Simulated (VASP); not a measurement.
# CaC2 (R-3m) in VASP: notebook

Runs on CaC2. Level: r2SCAN. Tasks: single point.

Program: VASP 6.6.1. These are calculated values, not measurements. Logs are shortened: lines on timing, memory, paths and dates and some standing lists are left out, and cuts for length are marked.

**1. The cell of the first run**

Symmetry: R-3m, No. 166, trigonal system. The conventional cell has a = 3.863 Å, b = 3.863 Å, c = 11.785 Å, α = 90.00°, β = 90.00°, γ = 120.00°. Within 3.5 Å of Ca (site symmetry -3m) lie 12 C at 2.60 to 3.42 Å. Within 1.7 Å of C (site symmetry 3m) lie 1 C at 1.25 Å.

**2. Single point, r2SCAN**

POSCAR reads:

```
CaC2
1.0
    1.9313487801      1.1150647381      3.9284543190
   -1.9313487801      1.1150647381      3.9284543190
    0.0000000000     -2.2301294762      3.9284543190
Ca C
1 2
Direct
    0.0000000000      0.0000000000      0.0000000000
    0.5528354845      0.5528354845      0.5528354845
    0.4471645155      0.4471645155      0.4471645155
```

INCAR.step1 reads:

```
SYSTEM = CaC2
ALGO = Normal ; EDIFF = 1E-5
ENCUT = 1430 ; GGA = PE
GGA_COMPAT = .FALSE. ; ISMEAR = 0
LASPH = .TRUE. ; LCHARG = .FALSE.
LREAL = .FALSE. ; LWAVE = .TRUE.
NBANDS = 16 ; NELM = 120
PREC = Accurate ; SIGMA = 0.1
```

INCAR.step2 reads:

```
SYSTEM = CaC2
ALGO = Normal ; EDIFF = 1E-6
ENCUT = 1430 ; GGA_COMPAT = .FALSE.
ISIF = 2 ; ISMEAR = 0
ISTART = 1 ; LASPH = .TRUE.
LCHARG = .FALSE. ; LMIXTAU = .TRUE.
LREAL = .FALSE. ; LWAVE = .FALSE.
METAGGA = R2SCAN ; NBANDS = 16
NELM = 120 ; PREC = Accurate
SIGMA = 0.1
```

KPOINTS reads:

```
k-points
0
G
  6 6 6
  0 0 0
```

Potentials or basis: VASP PAW PBE potentials, release 64 (Ca_sv, C_h).

On the command line:

```bash
> cat potpaw_PBE.64/Ca_sv/POTCAR potpaw_PBE.64/C_h/POTCAR > POTCAR
> cp INCAR.step1 INCAR
> mpirun -np 1 vasp_std > vasp.out
> cp INCAR.step2 INCAR
> mpirun -np 1 vasp_std > vasp.out
```

OUTCAR:

```text
SYSTEM = CaC2
   EDIFF = 1E-6
   ENCUT = 1430
   ISIF = 2
   ISMEAR = 0
   ISTART = 1
   LASPH = .TRUE.
   LREAL = .FALSE.
   METAGGA = R2SCAN
   NELM = 120
   PREC = Accurate

 ion  position               nearest neighbor table
   1  0.000  0.000  0.000-
   2  0.553  0.553  0.553-   3 1.25
   3  0.447  0.447  0.447-   2 1.25

  LATTYP: Found a trigonal (rhomboedric) cell.
 ALAT       =     4.5173256266
 COS(alpha) =     0.6344147879

  Lattice vectors:

 A1 = (   1.9313487801,   1.1150647381,   3.9284543190)
 A2 = (  -1.9313487801,   1.1150647381,   3.9284543190)
 A3 = (   0.0000000000,  -2.2301294762,   3.9284543190)

Analysis of symmetry for initial positions (statically):
=====================================================================
 Subroutine PRICEL returns:
 Original cell was already a primitive cell.

 Routine SETGRP: Setting up the symmetry group for a
 trigonal (rhombohedral) supercell.

 Subroutine GETGRP returns: Found 12 space group operations
 (whereof 12 operations were pure point group operations)
 out of a pool of 12 trial point group operations.

The static configuration has the point symmetry D_3d.

Analysis of symmetry for dynamics (positions and initial velocities):
=====================================================================
 Subroutine PRICEL returns:
 Original cell was already a primitive cell.

 Routine SETGRP: Setting up the symmetry group for a
 trigonal (rhombohedral) supercell.

 Subroutine GETGRP returns: Found 12 space group operations
 (whereof 12 operations were pure point group operations)
 out of a pool of 12 trial point group operations.

The dynamic configuration has the point symmetry D_3d.

 Subroutine INISYM returns: Found 12 space group operations
 (whereof 12 operations are pure point group operations),
 and found     1 'primitive' translations

----------------------------------------------------------------------------------------

                                     Primitive cell

  volume of cell :      50.7614

  direct lattice vectors                    reciprocal lattice vectors
     1.931348780  1.115064738  3.928454319     0.258886435  0.149468153  0.084851014
    -1.931348780  1.115064738  3.928454319    -0.258886435  0.149468153  0.084851014
     0.000000000 -2.230129476  3.928454319     0.000000000 -0.298936306  0.084851014

  length of vectors
     4.517325627  4.517325627  4.517325627     0.310745248  0.310745248  0.310745248

  position of ions in fractional coordinates (direct lattice)
     0.000000000  0.000000000  0.000000000
     0.552835485  0.552835485  0.552835485
     0.447164515  0.447164515  0.447164515

  ion indices of the primitive-cell ions
   primitive index   ion index
                 1           1
                 2           2
                 3           3

----------------------------------------------------------------------------------------

 KPOINTS: k-points

Automatic generation of k-mesh.
 Grid dimensions read from file:
 generate k-points for:    6    6    6

 Generating k-lattice:

  Cartesian coordinates                     Fractional coordinates (reciprocal lattice)
     0.043147739  0.024911359  0.014141836     0.166666667  0.000000000  0.000000000
    -0.043147739  0.024911359  0.014141836     0.000000000  0.166666667  0.000000000
     0.000000000 -0.049822718  0.014141836     0.000000000  0.000000000  0.166666667

  Length of vectors
     0.051790875  0.051790875  0.051790875

  Shift w.r.t. Gamma in fractional coordinates (k-lattice)
     0.000000000  0.000000000  0.000000000

 Subroutine IBZKPT returns following result:
 ===========================================

 Found     32 irreducible k-points:

 Following reciprocal coordinates:
            Coordinates               Weight
  0.000000  0.000000  0.000000      1.000000
  0.166667 -0.000000  0.000000      6.000000
  0.333333  0.000000  0.000000      6.000000
  0.500000  0.000000  0.000000      3.000000
  0.166667  0.166667  0.000000      6.000000
  0.333333  0.166667  0.000000     12.000000
[... 16 lines left out ...]
  0.500000  0.500000  0.166667      6.000000
 -0.333333  0.500000  0.166667     12.000000
 [... further k-points ...]
   k-points           NKPTS =     32   k-points in BZ     NKDIM =     32   number of bands    NBANDS=     16
   number of dos      NEDOS =    301   number of ions     NIONS =      3
   total plane-waves  NPLWV = 175616
   dimension x,y,z NGX =    56 NGY =   56 NGZ =   56
   dimension x,y,z NGXF=   112 NGYF=  112 NGZF=  112
   ions per type =               1   2
   NGX,Y,Z   is equivalent  to a cutoff of  20.61, 20.61, 20.61 a.u.
   NGXF,Y,Z  is equivalent  to a cutoff of  41.22, 41.22, 41.22 a.u.
 SYSTEM =  CaC2
   PREC   = accura    normal or accurate (medium, high low for compatibility)
   ISTART =      1    job   : 0-new  1-cont  2-samecut
   ICHARG =      0    charge: 1-file 2-atom 10-const
   ISPIN  =      1    spin polarized calculation?
   LNONCOLLINEAR =      F non collinear calculations
   LSORBIT =      F    spin-orbit coupling
   LASPH  =      T    aspherical Exc in radial PAW
   ENCUT  = 1430.0 eV 105.10 Ry   10.25 a.u.  13.93 13.93 13.93*2*pi/ulx,y,z
   NELM   =    120;   NELMIN=  2; NELMDL=  0     # of ELM steps
   EDIFF  = 0.1E-05   stopping-criterion for ELM
   LREAL  =      F    real-space projection
   EDIFFG = 0.1E-04   stopping-criterion for IOM
   NSW    =      0    number of steps for IOM
   IBRION =     -1    ionic relax: 0-MD 1-quasi-New 2-CG
   NFREE  =      0    steps in history (QN), initial steepest desc. (CG)
   ISIF   =      2    stress and relaxation
   ISYM   =      2    0-nonsym 1-usesym 2-fastsym
   POTIM  = 0.5000    time-step for ionic-motion
   TEBEG  =    0.0;   TEEND  =   0.0 temperature during run
   PSTRESS=    0.0 pullay stress
   NELECT =      18.0000    total number of electrons
   NUPDOWN=      -1.0000    fix difference up-down
   EMIN   =  10.00;   EMAX   =-10.00  energy-range for DOS
   EFERMI =   0.00;   METHOD = LEGACY
   ISMEAR =     0;   SIGMA  =   0.10  broadening in eV -4-tet -1-fermi 0-gaus
   EFERMI_NEDOS =   21; number of points for ismear=-14 and -15
   IALGO  =     38    algorithm
   IMIX   =      4    mixing-type and parameters
     AMIX     =   0.40;   BMIX     =  1.00
     AMIX_MAG =   1.60;   BMIX_MAG =  1.00
  volume/ion in A,a.u.               =      16.92       114.18
  Fermi-wavevector in a.u.,A,eV,Ry     =   1.158745  2.189710 18.268396  1.342689
  Thomas-Fermi vector in A             =   2.295344
   LORBIT       =      0    0 simple, 1 ext, 2 COOP (PROOUT), +10 PAW based schemes
   METAGGA = R2SCAN    functional components
   LHFCALC =     F    Hartree Fock is set to
   AEXX    =    0.0000 exact exchange contribution
   IVDW    =     0    specifies the selected vdW correction
   LEPSILON=     F    determine dielectric tensor
   LRPA    =     F    only Hartree local field effects (RPA)
 non-spin polarized calculation
 Gauss-broadening in eV      SIGMA  =   0.10
  energy-cutoff  :     1430.00
  volume of cell :       50.76
 maximum number of plane-waves:      6254
   NGX = 27   NGY = 27   NGZ = 27

 number of electron      18.0000000 magnetization

 Free energy of the ion-electron system (eV)
  ---------------------------------------------------
  ext. energy  EPLUGINS =         0.00000000
  ---------------------------------------------------
  free energy    TOTEN  =       -27.24677681 eV

  energy without entropy =      -27.24677681  energy(sigma->0) =      -27.24677681

 E-fermi :   1.6271     XC(G=0):  -9.6008

 val. band max:        1.1124891977   @ k =   0.5000   0.5000   0.5000
 cond. band min:       4.2227179069   @ k =   0.5000   0.5000   0.0000
 fundamental gap:      3.1102287091
 Fermi energy:         1.6270501738

 k-point     1 :       0.0000    0.0000    0.0000
  band No.  band energies     occupation
      1     -39.4546      2.00000
      2     -19.6460      2.00000
      3     -19.5052      2.00000
      4     -19.5052      2.00000
      5     -12.2280      2.00000
      6      -1.9816      2.00000
[... 8 lines left out ...]
     15      10.5269      0.00000
     16      12.0833      0.00000

 k-point     2 :       0.1667   -0.0000    0.0000
  band No.  band energies     occupation
      1     -39.4512      2.00000
      2     -19.6428      2.00000
      3     -19.5512      2.00000
      4     -19.5131      2.00000
      5     -12.1295      2.00000
      6      -2.3850      2.00000
[... 8 lines left out ...]
     15      10.5059      0.00000
     16      11.6305      0.00000

 k-point     3 :       0.3333    0.0000    0.0000
  band No.  band energies     occupation
      1     -39.4446      2.00000
      2     -19.6549      2.00000
      3     -19.6222      2.00000
      4     -19.5288      2.00000
      5     -11.9299      2.00000
      6      -2.8520      2.00000
[... 8 lines left out ...]
     15       9.9488      0.00000
     16      10.2734      0.00000

 k-point     4 :       0.5000    0.0000    0.0000
  band No.  band energies     occupation
      1     -39.4413      2.00000
      2     -19.6930      2.00000
      3     -19.6244      2.00000
      4     -19.5367      2.00000
      5     -11.8282      2.00000
      6      -3.0461      2.00000
[... 8 lines left out ...]
     15       9.4640      0.00000
     16      10.1008      0.00000
[... 324 lines left out ...]
 k-point    22 :      -0.1667    0.3333    0.1667
  band No.  band energies     occupation
      1     -39.4411      2.00000
      2     -19.6541      2.00000
      3     -19.6338      2.00000
      4     -19.5634      2.00000
      5     -11.8933      2.00000
      6      -2.7532      2.00000
[... 8 lines left out ...]
     15      10.0398      0.00000
     16      10.7245      0.00000

 k-point    23 :       0.5000    0.5000    0.1667
  band No.  band energies     occupation
      1     -39.4436      2.00000
      2     -19.6622      2.00000
      3     -19.6258      2.00000
      4     -19.5354      2.00000
      5     -11.9399      2.00000
      6      -3.2542      2.00000
[... 8 lines left out ...]
     15       9.8686      0.00000
     16      11.2209      0.00000

 k-point    24 :      -0.3333    0.5000    0.1667
  band No.  band energies     occupation
      1     -39.4406      2.00000
      2     -19.6477      2.00000
      3     -19.6442      2.00000
      4     -19.5679      2.00000
      5     -11.8997      2.00000
      6      -2.9799      2.00000
[... 8 lines left out ...]
     15      10.2000      0.00000
     16      11.1517      0.00000

 [... further k-points ...]

------------------------ aborting loop because EDIFF is reached ----------------------------------------

  FORCE on cell =-STRESS in cart. coord.  units (eV):
  Direction    XX          YY          ZZ          XY          YZ          ZX
  --------------------------------------------------------------------------------------
  -------------------------------------------------------------------------------------
  Total        0.0830795      0.0830795     -0.0614286     -0.0000000      0.0000000      0.0000000
  in kB        2.6222280      2.6222280     -1.9388649     -0.0000000      0.0000000      0.0000000
  external PRESSURE =       1.1018637 kB  Pullay stress =       0.0000000 kB

 VOLUME and BASIS-vectors are now :
 -----------------------------------------------------------------------------
  energy-cutoff  :     1430.00
  volume of cell :       50.76
      direct lattice vectors                 reciprocal lattice vectors
     1.931348780  1.115064738  3.928454319     0.258886435  0.149468153  0.084851014
    -1.931348780  1.115064738  3.928454319    -0.258886435  0.149468153  0.084851014
     0.000000000 -2.230129476  3.928454319     0.000000000 -0.298936306  0.084851014

 POSITION                                       TOTAL-FORCE (eV/Angst)
 -----------------------------------------------------------------------------------
      0.00000      0.00000      0.00000        -0.000000      0.000000      0.000000
      0.00000      0.00000      6.51537         0.000000      0.000000     -0.105225
      0.00000      0.00000      5.27000         0.000000     -0.000000      0.105225
 -----------------------------------------------------------------------------------
    total drift:                                0.000000      0.000000     -0.000000

  FREE ENERGIE OF THE ION-ELECTRON SYSTEM (eV)
  ---------------------------------------------------
  free  energy   TOTEN  =       -27.2467768089 eV

  energy  without entropy=      -27.2467768089  energy(sigma->0) =      -27.24677681
```

It took 10 min on 1 thread of Intel Xeon Platinum 8259CL at 2.50GHz (Skylake/Cascade Lake), shared host; peak memory 0.53 GiB.

What came out:

```
Free energy            : -27.2468 eV
Pressure               : 0.1 GPa
Largest force          : 0.105 eV/Å
Band gap on the k mesh : 3.11 eV (least direct gap 4.33 eV)
```

Forces on the atoms (eV/Å):
```
Ca   0.000  0.000  0.000
C    0.000  0.000 -0.105
C    0.000  0.000  0.105
```

Levels at points of the mesh, in eV from the valence-band top:
```csv
k point,band 7,band 8,band 9,band 10,band 11,band 12
"(0.00, 0.00, 0.00)",-2.79,-0.75,-0.75,3.59,3.59,4.89
"(0.50, 0.00, 0.00)",-2.78,-1.49,-1.19,5.54,5.73,5.78
"(0.50, 0.50, 0.00)",-2.12,-1.32,-1.27,3.11,4.57,5.50
"(0.50, 0.50, 0.50)",-1.45,-1.45,0.00,6.31,6.41,6.65
```

Caveat: the PAW data sets were made with another functional, which shifts forces and pressure a little. A k mesh can miss the band edges.

**3. Single point, r2SCAN**

POSCAR reads:

```
CaC2
1.0
    1.9307387384      1.1147125303      3.9272800703
   -1.9307387384      1.1147125303      3.9272800703
    0.0000000000     -2.2294250607      3.9272800703
Ca C
1 2
Direct
    0.0000000000      0.0000000000      0.0000000000
    0.5528592393      0.5528592393      0.5528592393
    0.4471407607      0.4471407607      0.4471407607
```

INCAR.step1 reads:

```
  PREC = Accurate
  ENCUT = 1430
  ISMEAR = 0
  SIGMA = 0.05
  LREAL = False
  LASPH = True
  NELM = 120
  NBANDS = 16
  GGA = PE
  ALGO = Normal
  EDIFF = 1E-5
  LWAVE = True
  LCHARG = False
  GGA_COMPAT = False
```

INCAR.step2 reads:

```
  PREC = Accurate
  ENCUT = 1430
  EDIFF = 1E-6
  ISMEAR = 0
  SIGMA = 0.05
  LREAL = False
  LASPH = True
  NELM = 120
  ALGO = Normal
  ISIF = 2
  LWAVE = False
  LCHARG = False
  METAGGA = R2SCAN
  LMIXTAU = True
  NBANDS = 16
  ISTART = 1
  GGA_COMPAT = False
```

KPOINTS reads:

```
regular mesh
0
Gamma
  6 6 6
```

Potentials or basis: VASP PAW PBE potentials, release 64 (Ca_sv, C_h).

On the command line:

```bash
> cat potpaw_PBE.64/Ca_sv/POTCAR potpaw_PBE.64/C_h/POTCAR > POTCAR
> cp INCAR.step1 INCAR
> mpirun -np 1 vasp_std > vasp.out
> cp INCAR.step2 INCAR
> mpirun -np 1 vasp_std > vasp.out
```

It took 7.2 min on 1 thread of Intel Xeon Platinum 8488C (Sapphire Rapids), shared host; peak memory 0.53 GiB.

Results (log left out):

- Free energy: -27.2467 eV
- Pressure: 0.1 GPa
- Largest force: 0.126 eV/Å
- Band gap on the k mesh: 3.11 eV (least direct gap 4.33 eV)

Forces on the atoms (eV/Å):
```
Ca   0.000  0.000  0.000
C    0.000  0.000 -0.126
C    0.000  0.000  0.126
```

Stress tensor (GPa, compression positive):
```
 0.32  0.00  0.00
 0.00  0.32  0.00
 0.00  0.00 -0.21
```

Levels at points of the mesh, in eV from the valence-band top:
```csv
k point,band 6,band 7,band 8,band 9,band 10,band 11,band 12,band 13
"(0.00, 0.00, 0.00)",-3.10,-2.79,-0.75,-0.75,3.58,3.58,4.89,6.22
"(0.50, 0.00, 0.00)",-4.16,-2.79,-1.50,-1.19,5.53,5.73,5.78,6.99
"(0.50, 0.50, 0.00)",-3.95,-2.12,-1.32,-1.27,3.11,4.56,5.50,7.67
"(0.50, 0.50, 0.50)",-5.38,-1.45,-1.45,0.00,6.31,6.41,6.65,6.65
```

Caveat: the PAW data sets were made with another functional, which shifts forces and pressure a little. A k mesh can miss the band edges.
